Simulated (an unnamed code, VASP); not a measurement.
# Ge (Germanium): VASP beside the unnamed code, part 3 of 5

One calculation is typed for both programs; each brings its own data sets. How far apart do they land? The structure shown is the end of the unnamed-code relaxation below.

VASP 6.6.1 and the unnamed code.

So far: The starting structure; the unnamed code: relaxation, PBEsol; VASP: single point, PBEsol, pair 1.

### 3. VASP: single point, PBEsol, pair 1 (continued)

Level of this step: PBEsol; plane waves and PAW (Ge_d) (VASP).

Numbers of over 12 decimals in the logs are rounded to 6 here.

Parts of OUTCAR (step 3):

```text
ion  position               nearest neighbor table
   1  0.500  0.500  0.500-   2 2.42   2 2.42   2 2.42   2 2.42
   2  0.750  0.750  0.750-   1 2.42   1 2.42   1 2.42   1 2.42

  LATTYP: Found a trigonal (rhomboedric) cell.
 ALAT       =     3.9588373808
 COS(alpha) =     0.4999296438

 Subroutine GETGRP returns: Found 12 space group operations
 (whereof  6 operations were pure point group operations)

The static configuration has the point symmetry C_3v.
 The point group associated with its full space group is D_3d.

   k-points           NKPTS =   1728   k-points in BZ     NKDIM =   1728   number of bands    NBANDS=     20

   dimension x,y,z NGX =    30 NGY =   30 NGZ =   30
   dimension x,y,z NGXF=    60 NGYF=   60 NGZF=   60

   ENCUT  =  500.0 eV  36.75 Ry    6.06 a.u.   7.22  7.22  7.22*2*pi/ulx,y,z

   NELECT =      28.0000    total number of electrons

 k-points in reciprocal lattice and weights: Points of the shifted mesh
   0.04166667  0.04166667  0.04166667       0.001
   0.04166667  0.04166667  0.12500000       0.001
   0.04166667  0.04166667  0.20833333       0.001
   0.04166667  0.04166667  0.29166667       0.001
   0.04166667  0.04166667  0.37500000       0.001
   0.04166667  0.04166667  0.45833333       0.001
   0.04166667  0.04166667  0.54166667       0.001
   0.04166667  0.04166667  0.62500000       0.001
   0.04166667  0.04166667  0.70833333       0.001
[...]
0.95833333  0.95833333  0.87500000       0.001
   0.95833333  0.95833333  0.95833333       0.001

 average (electrostatic) potential at core
       1 -73.8860       2 -73.8860

 E-fermi :   5.2641

 k-point     1 :       0.0417    0.0417    0.0417
  band No.  band energies     occupation
    ...
     10     -19.3508      2.00000
     11      -7.8477      2.00000
     12       4.5216      2.00000
     13       5.1229      2.00000
     14       5.1229      2.00000
     15       5.9549      0.00000
     16       7.7806      0.00000
     17       7.7806      0.00000
     18       7.8066      0.00000
     19      11.5948      0.00000
    ...

 k-point     2 :       0.0417    0.0417    0.1250
  band No.  band energies     occupation
    ...
     10     -19.3413      2.00000
     11      -7.7310      2.00000
     12       3.3105      2.00000
     13       4.6223      2.00000
     14       5.0459      2.00000
     15       6.4985      0.00000
     16       7.9033      0.00000
     17       7.9985      0.00000
     18       8.5762      0.00000
     19      12.1992      0.00000
    ...

 k-point     3 :       0.0417    0.0417    0.2083
  band No.  band energies     occupation
    ...
     10     -19.3328      2.00000
     11      -7.4433      2.00000
     12       1.6909      2.00000
     13       4.1671      2.00000
     14       4.7121      2.00000
     15       6.3808      0.00000
     16       8.3370      0.00000
     17       8.6128      0.00000
     18       9.7708      0.00000
     19      13.0940      0.00000
    ...

  Total        0.7867047      0.7867047      0.7867047     -0.0003555     -0.0003555     -0.0003555
  in kB       28.7268835     28.7268835     28.7268835     -0.0129795     -0.0129795     -0.0129795
  external PRESSURE =      28.7268835 kB  Pullay stress =       0.0000000 kB

  energy-cutoff  :      500.00
  volume of cell :       43.88
      direct lattice vectors                 reciprocal lattice vectors
    -0.000196946  2.799320754  2.799320754    -0.178595910  0.178608476  0.178608476
     2.799320754 -0.000196946  2.799320754     0.178608476 -0.178595910  0.178608476
     2.799320754  2.799320754 -0.000196946     0.178608476  0.178608476 -0.178595910

 POSITION                                       TOTAL-FORCE (eV/Angst)
 -----------------------------------------------------------------------------------
      2.79909      2.79909      2.79909        -0.000079     -0.000079     -0.000079
      4.19896      4.19896      4.19896         0.000079      0.000079      0.000079
 -----------------------------------------------------------------------------------
    total drift:                               -0.000000     -0.000000      0.000000

  FREE ENERGIE OF THE ION-ELECTRON SYSTEM (eV)
  ---------------------------------------------------
  free  energy   TOTEN  =        -9.8585641764 eV

  energy  without entropy=       -9.8585641764  energy(sigma->0) =       -9.85856418

 total charge
# of ion       s       p       d       tot
------------------------------------------
    1        1.126   1.292  10.029  12.447
    2        1.126   1.292  10.029  12.447
--------------------------------------------------
tot          2.252   2.584  20.059  24.895

[... 3 further parts left out ...]
```

The run ends at a pressure of 2.87 GPa, with forces up to 1.4e-4 eV/Å.

### 4. Side by side

Known differences besides the potentials themselves: the cutoff is 420 eV in the unnamed code and 500 eV in VASP; the unnamed code makes its cores anew for this functional, VASP keeps those of its PBE data sets; the unnamed code's pressure holds a Pulay correction, VASP's none. Total energies have different zeros and are not compared.

Compared:

```
              quantity  unnamed  VASP  difference
        pressure (GPa)    3.04   2.87       +0.17
gap on the k mesh (eV)   0.276  0.282      -0.006
```

A gap on the mesh is an upper bound, since the band edges may lie between its points.

### 5. The unnamed code: relaxation, PBEsol

This run makes the geometry at which the two programs are then compared. The cell compared in this pair holds 45.25 Å³, against 43.88 Å³ for the pair before.

The structure compared here is the end of the unnamed-code relaxation.

Input file input.yaml:

```yaml
crystal:
  lattice:
    - [-0.0001661703, 2.8281981676, 2.8281981676]
    - [2.8281981676, -0.0001661703, 2.8281981676]
    - [2.8281981676, 2.8281981676, -0.0001661703]
  atoms:
    - { symbol: Ge, position: [0.4999844707, 0.4999844707, 0.4999844707] }
    - { symbol: Ge, position: [0.7500155293, 0.7500155293, 0.7500155293] }
kpoints:
  mp_grid: { grid: [12, 12, 12], shift: [0.5, 0.5, 0.5] }
hamiltonian:
  xc: pbesol
  pseudopotentials: { kind: paw, paw: { folder: soft_1 }, xc_functional: pbe }
scf:
  occupations: { method: gaussian, width: 0.015 }
output:
  forces: true
  stress: true
  eigenvalues: true
relax:
  adjacent_minimum: "off"
  f_tol: 0.001
  max_steps: 60
  cell: { stress_tol: 0.01, fix: [volume] }
```

On the command line:

```sh
> dft run input.yaml --threads 4 --pin off --max-ram 10240MiB --backend cpu --events-out ev --progress --plain --runs-dir out
```

Output:

```text
[...]
Crystal: 2 atoms, lattice volume = 45.248 Å³
Basis set: ecut = 420 eV, 893 PW (Γ), exchange–correlation on 54×54×54 points (8 copies of the dense FFT grid, shifted against one another)
Bands: 18, of which v1, the nominal top of the filled ones, is band 14 counted from 1 (13 counted from 0)
Symmetry: 12 space group operations
[...]
k-points: 182 of 1728
[...]
k-point 181: bands = [... 10 lower, -2.2128, 0.8179, 6.2043, 6.8928, 9.2890, 11.9908, 12.3861, 15.7467]
--- Relaxed structure (2 steps of the walk, 2 accepted, 1 SCFs on fresh bases) ---
[...]
cell:  # Å, volume = 45.2478 Å³
    - [-0.000527114, 2.828018, 2.828018]
    - [2.828018, -0.000527114, 2.828018]
    - [2.828018, 2.828018, -0.000527114]
  atoms:
    - { symbol: Ge, position: [0.499959, 0.499959, 0.499959] }
    - { symbol: Ge, position: [0.750041, 0.750041, 0.750041] }
[key lines of the parts left out:]
SCF converged after 6 iterations
Free energy (F): -8507.006674 eV
Fermi energy:    8.459234 eV
P = ⅓ Tr σ = 0.6947 GPa (6.947 kbar)
```

Run time: 12 s. Hardware: 4 threads of Arm Neoverse N1, shared host; peak memory 0.43 GiB.

[end of part 3 of 5]

[Lines on the potential files, build, host, timing and source positions are cut from VASP's logs without a mark.]

[Logs are printed without paths, hosts, clocks, repeated set-up lines and the standing remarks that a program may print on its own settings, such as how far it seeks lower states.]

[Hosts, paths, dates, database ids (printed as entryN), source tags and the programs' standing remarks are cut or masked in the printed files.]

[VASP runs that did not converge can be left out without a line of their own.]
